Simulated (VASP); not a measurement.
## What goes wrong when ScAs is relaxed with a bad input

Aim: see how common mistakes in a VASP relaxation show up, on ScAs. The starting structure is a measured crystal structure from the Crystallography Open Database.

Main program and level: VASP 6.6.1; Kohn-Sham DFT with plane waves and PAW; PBEsol.

## 1. Set-up

It takes space group Fm-3m (No. 225, cubic). The conventional cell has a = 5.464 Å, b = 5.464 Å, c = 5.464 Å, α = 90.00°, β = 90.00°, γ = 90.00°. As has 6 Sc at 2.73 Å nearest. Sc has 6 As at 2.73 Å nearest. Farther neighbours are not listed.

## 2. Reference relaxation

File INCAR:

```
SYSTEM = ScAs
PREC = Accurate
ENCUT = 450
EDIFF = 1E-06
NELM = 100
ISMEAR = 0
SIGMA = 0.03
LREAL = .FALSE.
ALGO = Normal
GGA = PS
NBANDS = 14
LORBIT = 11
LWAVE = .FALSE.
LCHARG = .FALSE.
KPAR = 2
IBRION = 2
NSW = 50
ISIF = 3
EDIFFG = -0.01
```

File POSCAR:

```
ScAs
1.0
    0.0000000000      2.7320000000      2.7320000000
    2.7320000000      0.0000000000      2.7320000000
    2.7320000000      2.7320000000      0.0000000000
As Sc
1 1
Direct
    0.5000000000      0.5000000000      0.5000000000
    0.0000000000      0.0000000000      0.0000000000
```

File KPOINTS:

```
Automatic mesh
0
Gamma
8 8 8
0 0 0
```

The projector-augmented-wave data sets are As and Sc_sv (PBE family, release 64).

The run is started by

```bash
> mpirun -np 2 vasp_std
```

What it wrote:

```text
[banner, memory and clock lines left out]
running    2 mpi-ranks, on    1 nodes
 distrk:  each k-point on    1 cores,    2 groups
 distr:  one band on    1 cores,    1 groups

 POSCAR found type information on POSCAR AsSc
 POSCAR found :  2 types and       2 ions
|                                                                             |
|               ----> ADVICE to this user running VASP <----                  |
|                                                                             |
|     You enforced a specific xc type in the INCAR file but a different       |
|     [... a line on the potential file left out ...]
|     I HOPE YOU KNOW WHAT YOU ARE DOING!                                     |
|                                                                             |

 LDA part: xc-table for (Slater+PW92), standard interpolation
 POSCAR, INCAR and KPOINTS ok, starting setup
 FFT: planning ... GRIDC
 FFT: planning ... GRID_SOFT
 FFT: planning ... GRID
 WAVECAR not read
 entering main loop
       N       E                     dE             d eps       ncg     rms          rms(c)
DAV:   1     0.101917773234E+03    0.10192E+03   -0.65771E+03   812   0.100E+03
DAV:   2    -0.113992372708E+02   -0.11332E+03   -0.10907E+03   818   0.311E+02
DAV:   3    -0.163685085387E+02   -0.49693E+01   -0.48200E+01  1264   0.652E+01
DAV:   4    -0.164827009685E+02   -0.11419E+00   -0.11412E+00   932   0.839E+00
DAV:   5    -0.164858752379E+02   -0.31743E-02   -0.31740E-02  1172   0.132E+00    0.841E+00
DAV:   6    -0.145677989061E+02    0.19181E+01   -0.36195E+00  1256   0.259E+01    0.239E+00
DAV:   7    -0.145381364001E+02    0.29663E-01   -0.13569E-01  1170   0.329E+00    0.148E+00
DAV:   8    -0.145280012811E+02    0.10135E-01   -0.28107E-02   974   0.161E+00    0.304E-01
DAV:   9    -0.145271628991E+02    0.83838E-03   -0.20077E-03  1244   0.687E-01    0.169E-01
DAV:  10    -0.145273548836E+02   -0.19198E-03   -0.64597E-04  1226   0.391E-01    0.135E-01
DAV:  11    -0.145271684959E+02    0.18639E-03   -0.27180E-04  1190   0.296E-01    0.219E-02
DAV:  12    -0.145271683302E+02    0.16575E-06   -0.66133E-06   832   0.201E-02
   1 F= -.14527168E+02 E0= -.14526970E+02  d E =-.145272E+02
 curvature:   0.00 expect dE= 0.000E+00 dE for cont linesearch  0.000E+00
 trial: gam= 0.00000 g(F)=  0.752E-61 g(S)=  0.255E-01 ort = 0.000E+00 (trialstep = 0.100E+01)
 search vector abs. value=  0.255E-01
 bond charge predicted
       N       E                     dE             d eps       ncg     rms          rms(c)
DAV:   1    -0.147307182398E+02   -0.20355E+00   -0.53366E+00   926   0.340E+01    0.336E+00
DAV:   2    -0.145567786468E+02    0.17394E+00   -0.31124E-01  1010   0.993E+00    0.956E-01
DAV:   3    -0.145340053632E+02    0.22773E-01   -0.40731E-02  1218   0.185E+00    0.378E-01
DAV:   4    -0.145306498017E+02    0.33556E-02   -0.90186E-03  1272   0.926E-01    0.203E-01
DAV:   5    -0.145306068679E+02    0.42934E-04   -0.15675E-04   842   0.139E-01    0.390E-02
DAV:   6    -0.145306077361E+02   -0.86820E-06   -0.10655E-05  1080   0.449E-02    0.769E-03
DAV:   7    -0.145306071638E+02    0.57232E-06   -0.66421E-07   520   0.114E-02
   2 F= -.14530607E+02 E0= -.14530407E+02  d E =-.343883E-02
 trial-energy change:   -0.003439  1 .order   -0.003622   -0.025478    0.018235
 step:   0.5767(harm=  0.5828)  dis= 0.00000  next Energy=   -14.534480 (dE=-0.731E-02)
 bond charge predicted
       N       E                     dE             d eps       ncg     rms          rms(c)
DAV:   1    -0.145715556614E+02   -0.40948E-01   -0.98283E-01   940   0.146E+01    0.147E+00
DAV:   2    -0.145391572404E+02    0.32398E-01   -0.65296E-02  1050   0.483E+00    0.379E-01
DAV:   3    -0.145352309970E+02    0.39262E-02   -0.61415E-03   866   0.562E-01    0.181E-01
DAV:   4    -0.145344138974E+02    0.81710E-03   -0.33030E-03  1282   0.550E-01    0.929E-02
DAV:   5    -0.145344003392E+02    0.13558E-04   -0.56046E-05  1154   0.736E-02    0.396E-02
DAV:   6    -0.145343948834E+02    0.54558E-05   -0.16050E-05   954   0.407E-02    0.399E-03
DAV:   7    -0.145343948693E+02    0.14104E-07   -0.49904E-07   514   0.998E-03
   3 F= -.14534395E+02 E0= -.14534197E+02  d E =-.722654E-02
 curvature:  -0.29 expect dE=-0.153E-05 dE for cont linesearch -0.153E-05
 trial: gam=-0.01413 g(F)=  0.198E-65 g(S)=  0.524E-05 ort = 0.365E-03 (trialstep = 0.915E+00)
 search vector abs. value=  0.118E-08
 reached required accuracy - stopping structural energy minimisation
```

It took 18 s on 2 MPI ranks of AMD EPYC 7R43, shared host; peak memory 0.25 GiB; 35 s of CPU time.

Lines that name or quote the potential files are left out of all logs, and their timing lines are given in words.

Parts of OUTCAR (step 2):

```text
ion  position               nearest neighbor table
   1  0.500  0.500  0.500-   2 2.73   2 2.73   2 2.73   2 2.73   2 2.73   2 2.73
   2  0.000  0.000  0.000-   1 2.73   1 2.73   1 2.73   1 2.73   1 2.73   1 2.73

  LATTYP: Found a face centered cubic cell.
 ALAT       =     5.4640000000

 Subroutine GETGRP returns: Found 48 space group operations
 (whereof 48 operations were pure point group operations)

The static configuration has the point symmetry O_h .

 Found     29 irreducible k-points:

   k-points           NKPTS =     29   k-points in BZ     NKDIM =     29   number of bands    NBANDS=     14

   dimension x,y,z NGX =    28 NGY =   28 NGZ =   28
   dimension x,y,z NGXF=    56 NGYF=   56 NGZF=   56

   ENCUT  =  450.0 eV  33.07 Ry    5.75 a.u.   6.68  6.68  6.68*2*pi/ulx,y,z

   NELECT =      16.0000    total number of electrons

 k-points in reciprocal lattice and weights: Automatic mesh
   0.00000000  0.00000000  0.00000000       0.002
   0.12500000  0.00000000  0.00000000       0.016
   0.25000000  0.00000000  0.00000000       0.016
   0.37500000  0.00000000  0.00000000       0.016
   0.50000000  0.00000000  0.00000000       0.008
   0.12500000  0.12500000  0.00000000       0.012
   0.25000000  0.12500000  0.00000000       0.047
   0.37500000  0.12500000  0.00000000       0.047
   0.50000000  0.12500000  0.00000000       0.047
[...]
-0.37500000  0.50000000  0.12500000       0.023
  -0.25000000  0.50000000  0.25000000       0.012

 average (electrostatic) potential at core
       1 -48.4581       2 -45.7628

 E-fermi :   4.9689

 k-point     1 :       0.0000    0.0000    0.0000
  band No.  band energies     occupation
      1     -44.2463      2.00000
      2     -22.9453      2.00000
      3     -22.9453      2.00000
      4     -22.9453      2.00000
      5      -6.7577      2.00000
      6       5.9749      0.00000
      7       5.9749      0.00000
      8       5.9749      0.00000
      9       6.0104      0.00000
     10       6.0104      0.00000
    ...

 k-point     2 :       0.1250    0.0000    0.0000
  band No.  band energies     occupation
    ...
      4     -22.9466      2.00000
      5      -6.5628      2.00000
      6       4.3069      2.00000
      7       4.8485      2.00000
      8       4.8485      2.00000
      9       6.2264      0.00000
     10       6.2264      0.00000
     11       6.6446      0.00000
     12       7.7601      0.00000
     13       7.7601      0.00000
    ...

 k-point     3 :       0.2500    0.0000    0.0000
  band No.  band energies     occupation
    ...
      4     -22.9495      2.00000
      5      -6.0285      2.00000
      6       2.3180      2.00000
      7       3.8516      2.00000
      8       3.8516      2.00000
      9       6.6931      0.00000
     10       6.6931      0.00000
     11       6.9466      0.00000
     12       9.3142      0.00000
     13       9.3142      0.00000
    ...

  Total       -0.0085078     -0.0085078     -0.0085078     -0.0000000     -0.0000000      0.0000000
  in kB       -0.3426534     -0.3426534     -0.3426534     -0.0000000     -0.0000000      0.0000000
  external PRESSURE =      -0.3426534 kB  Pullay stress =       0.0000000 kB

  energy-cutoff  :      450.00
  volume of cell :       39.78
      direct lattice vectors                 reciprocal lattice vectors
     0.000000000  2.709448506  2.709448506    -0.184539399  0.184539399  0.184539399
     2.709448506  0.000000000  2.709448506     0.184539399 -0.184539399  0.184539399
     2.709448506  2.709448506  0.000000000     0.184539399  0.184539399 -0.184539399

 POSITION                                       TOTAL-FORCE (eV/Angst)
 -----------------------------------------------------------------------------------
      2.70945      2.70945      2.70945         0.000000     -0.000000      0.000000
      0.00000      0.00000      0.00000         0.000000      0.000000     -0.000000
 -----------------------------------------------------------------------------------
    total drift:                               -0.000000      0.000000      0.000000

  FREE ENERGIE OF THE ION-ELECTRON SYSTEM (eV)
  ---------------------------------------------------
  free  energy   TOTEN  =       -14.5343948693 eV

  energy  without entropy=      -14.5339981561  energy(sigma->0) =      -14.53419651

 reached required accuracy - stopping structural energy minimisation

 total charge
# of ion       s       p       d       tot
------------------------------------------
    1        1.212   1.676   0.019   2.906
    2        2.181   6.154   1.099   9.434
--------------------------------------------------
tot          3.393   7.830   1.118  12.341

[... 3 further parts left out ...]
```

The run shows no gap at this level; if that holds and bands cross the Fermi level widely, this k-mesh is coarse for it. The PAW data sets were made with PBE, which is usual practice but a small mismatch for other functionals. The run keeps the 48 symmetry operations of its start, so it cannot find a distortion of lower symmetry.

The reference relaxation ends at 19.890 Å³ an atom.

## 3. Relaxation with a functional's name that the tag doesn't take

A slip made on purpose: a functional's name that the tag doesn't take. Against step 2 the input has GGA = PBESOL (also changed: NELM).

Edit INCAR of step 2 so:

```diff
@@ -4,3 +4,3 @@
 EDIFF = 1E-06
-NELM = 100
+NELM = 60
 ISMEAR = 0
@@ -9,3 +9,3 @@
 ALGO = Normal
-GGA = PS
+GGA = PBESOL
 NBANDS = 14
```

POSCAR is that of step 2.

KPOINTS is that of step 2.

The run is started by

```bash
> mpirun -np 2 vasp_std
```

What it wrote:

```text
[banner, memory and clock lines left out]
running    2 mpi-ranks, on    1 nodes
[...]
|                                                                             |
|     EEEEEEE  RRRRRR   RRRRRR   OOOOOOO  RRRRRR      ###     ###     ###     |
|     E        R     R  R     R  O     O  R     R     ###     ###     ###     |
|     E        R     R  R     R  O     O  R     R     ###     ###     ###     |
|     EEEEE    RRRRRR   RRRRRR   O     O  RRRRRR       #       #       #      |
|     E        R   R    R   R    O     O  R   R                               |
|     E        R    R   R    R   O     O  R    R      ###     ###     ###     |
|     EEEEEEE  R     R  R     R  OOOOOOO  R     R     ###     ###     ###     |
|                                                                             |
|     Error: One of the selected functionals does not exist.                  |
|                                                                             |
|       ---->  I REFUSE TO CONTINUE WITH THIS SICK JOB ... BYE!!! <----       |
|                                                                             |

1
1
```

The job ended after 2.8 s (2 MPI ranks).

VASP stopped with this message: “Error: One of the selected functionals does not exist”.

## 4. Relaxation with a cutoff far too low

A slip made on purpose: a cutoff far too low. Against step 2 the input has PREC = Normal and ENCUT = 120 (also changed: NELM).

Edit INCAR of step 3 so:

```diff
@@ -1,4 +1,4 @@
 SYSTEM = ScAs
-PREC = Accurate
-ENCUT = 450
+PREC = Normal
+ENCUT = 120
 EDIFF = 1E-06
@@ -9,3 +9,3 @@
 ALGO = Normal
-GGA = PBESOL
+GGA = PS
 NBANDS = 14
```

POSCAR is that of step 3.

KPOINTS is that of step 3.

The run is started by

```bash
> mpirun -np 2 vasp_std
```

What it wrote:

```text
[banner, memory and clock lines left out]
running    2 mpi-ranks, on    1 nodes
[...]
[... a notice as in an earlier step ...]

 LDA part: xc-table for (Slater+PW92), standard interpolation
 POSCAR, INCAR and KPOINTS ok, starting setup
[...]
entering main loop
       N       E                     dE             d eps       ncg     rms          rms(c)
DAV:   1     0.156898289434E+02    0.15690E+02   -0.35223E+03   998   0.367E+02
DAV:   2    -0.139320471325E+02   -0.29622E+02   -0.29045E+02  1094   0.118E+02
DAV:   3    -0.142584405967E+02   -0.32639E+00   -0.32626E+00   878   0.106E+01
DAV:   4    -0.142590905723E+02   -0.64998E-03   -0.64996E-03   950   0.474E-01
[...]
DAV:  12    -0.958712878819E+01   -0.75793E-05   -0.70091E-06   900   0.197E-02    0.120E-02
DAV:  13    -0.958712980797E+01   -0.10198E-05   -0.16256E-07   436   0.266E-03    0.785E-03
DAV:  14    -0.958712942891E+01    0.37906E-06   -0.13385E-08   406   0.933E-04
   1 F= -.95871294E+01 E0= -.95869033E+01  d E =-.958713E+01
[...]
|     EEEEE    RRRRRR   RRRRRR   O     O  RRRRRR       #       #       #      |
|     E        R   R    R   R    O     O  R   R                               |
|     E        R    R   R    R   O     O  R    R      ###     ###     ###     |
|     EEEEEEE  R     R  R     R  OOOOOOO  R     R     ###     ###     ###     |
|                                                                             |
|     Orbital orthonormalization failed in the inversion of matrix            |
|     LAPACK: Routine ZPOTRF failed! kpoint: 1 spin: 1                        |
|                                                                             |
|     Possible solutions for this issue are:                                  |
|     - Please check whether the atoms are too close to each other.           |
|     - Decreasing POTIM might help during relaxations or MDs.                |
|     - Deleting CHGCAR or WAVECAR if incompatible with the structure.        |
|     - Try calculating without symmetrizing (ISYM = 0 or ISYM = -1).         |
|     - As last resort: using a different PAW for some of the atoms.          |
|                                                                             |
|       ---->  I REFUSE TO CONTINUE WITH THIS SICK JOB ... BYE!!! <----       |
|                                                                             |

1
1
```

Elapsed: 3.6 s, on 2 MPI ranks.

VASP stopped with this message: “Orbital orthonormalization failed in the inversion of matrix LAPACK: Routine ZPOTRF failed! kpoint: 1 spin: 1”.

## 5. Relaxation with a k mesh far too coarse

A slip made on purpose: a k mesh far too coarse. Against step 2 the input has a 2×2×2 mesh (also changed: NELM, NCORE and KPAR).

Edit INCAR of step 4 so:

```diff
@@ -1,4 +1,4 @@
 SYSTEM = ScAs
-PREC = Normal
-ENCUT = 120
+PREC = Accurate
+ENCUT = 450
 EDIFF = 1E-06
@@ -14,3 +14,3 @@
 LCHARG = .FALSE.
-KPAR = 2
+NCORE = 2
 IBRION = 2
```

POSCAR is that of step 4.

File KPOINTS:

```
Automatic mesh
0
Gamma
2 2 2
0 0 0
```

The run is started by

```bash
> mpirun -np 2 vasp_std
```

What it wrote:

```text
[banner, memory and clock lines left out]
running    2 mpi-ranks, on    1 nodes
[...]
[... a notice as in an earlier step ...]

 LDA part: xc-table for (Slater+PW92), standard interpolation
 POSCAR, INCAR and KPOINTS ok, starting setup
[...]
entering main loop
       N       E                     dE             d eps       ncg     rms          rms(c)
DAV:   1     0.110703761892E+03    0.11070E+03   -0.66402E+03    84   0.101E+03
DAV:   2    -0.773264316888E+01   -0.11844E+03   -0.10955E+03    84   0.309E+02
DAV:   3    -0.148579509859E+02   -0.71253E+01   -0.69655E+01   118   0.737E+01
DAV:   4    -0.149968555380E+02   -0.13890E+00   -0.13659E+00    96   0.865E+00
[...]
DAV:   9    -0.135426105360E+02    0.20044E-03   -0.11669E-03    90   0.312E-01    0.182E-01
DAV:  10    -0.135425709705E+02    0.39566E-04   -0.33342E-04    84   0.156E-01    0.204E-02
DAV:  11    -0.135425719495E+02   -0.97908E-06   -0.94056E-06   104   0.377E-02
   1 F= -.13542572E+02 E0= -.13542572E+02  d E =-.135426E+02
[...]
DAV:   5    -0.135458709673E+02    0.16386E-04   -0.28129E-04   118   0.232E-01    0.322E-02
DAV:   6    -0.135458580685E+02    0.12899E-04   -0.52556E-05   102   0.118E-01    0.774E-03
DAV:   7    -0.135458570877E+02    0.98080E-06   -0.12308E-06    60   0.174E-02
   2 F= -.13545857E+02 E0= -.13545857E+02  d E =-.328514E-02
 trial-energy change:   -0.003285  1 .order   -0.002970   -0.026550    0.020609
 step:   0.5728(harm=  0.5630)  dis= 0.00000  next Energy=   -13.550235 (dE=-0.766E-02)
[...]
N       E                     dE             d eps       ncg     rms          rms(c)
DAV:   1    -0.135909333217E+02   -0.45075E-01   -0.11105E+00    96   0.148E+01    0.154E+00
DAV:   2    -0.135547342940E+02    0.36199E-01   -0.81019E-02   102   0.447E+00    0.395E-01
DAV:   3    -0.135508330465E+02    0.39012E-02   -0.75105E-03   118   0.894E-01    0.163E-01
DAV:   4    -0.135502316438E+02    0.60140E-03   -0.14002E-03    90   0.301E-01    0.790E-02
DAV:   5    -0.135502190642E+02    0.12580E-04   -0.49690E-05    92   0.797E-02    0.956E-03
DAV:   6    -0.135502185773E+02    0.48687E-06   -0.32519E-06   102   0.270E-02
   3 F= -.13550219E+02 E0= -.13550219E+02  d E =-.764663E-02
[...]
reached required accuracy - stopping structural energy minimisation
```

The job ended after 3.2 s (2 MPI ranks; peak memory 0.2 GiB; 5.3 s of CPU time).

(Continued in part 2 of 2.)

[Lines on the potential files, build, host, timing and source positions are cut from VASP's logs without a mark.]

[Logs are printed without paths, hosts, clocks, repeated set-up lines and the standing remarks that a program may print on its own settings, such as how far it seeks lower states.]

[Hosts, paths, dates, database ids (printed as entryN), source tags and the programs' standing remarks are cut or masked in the printed files.]
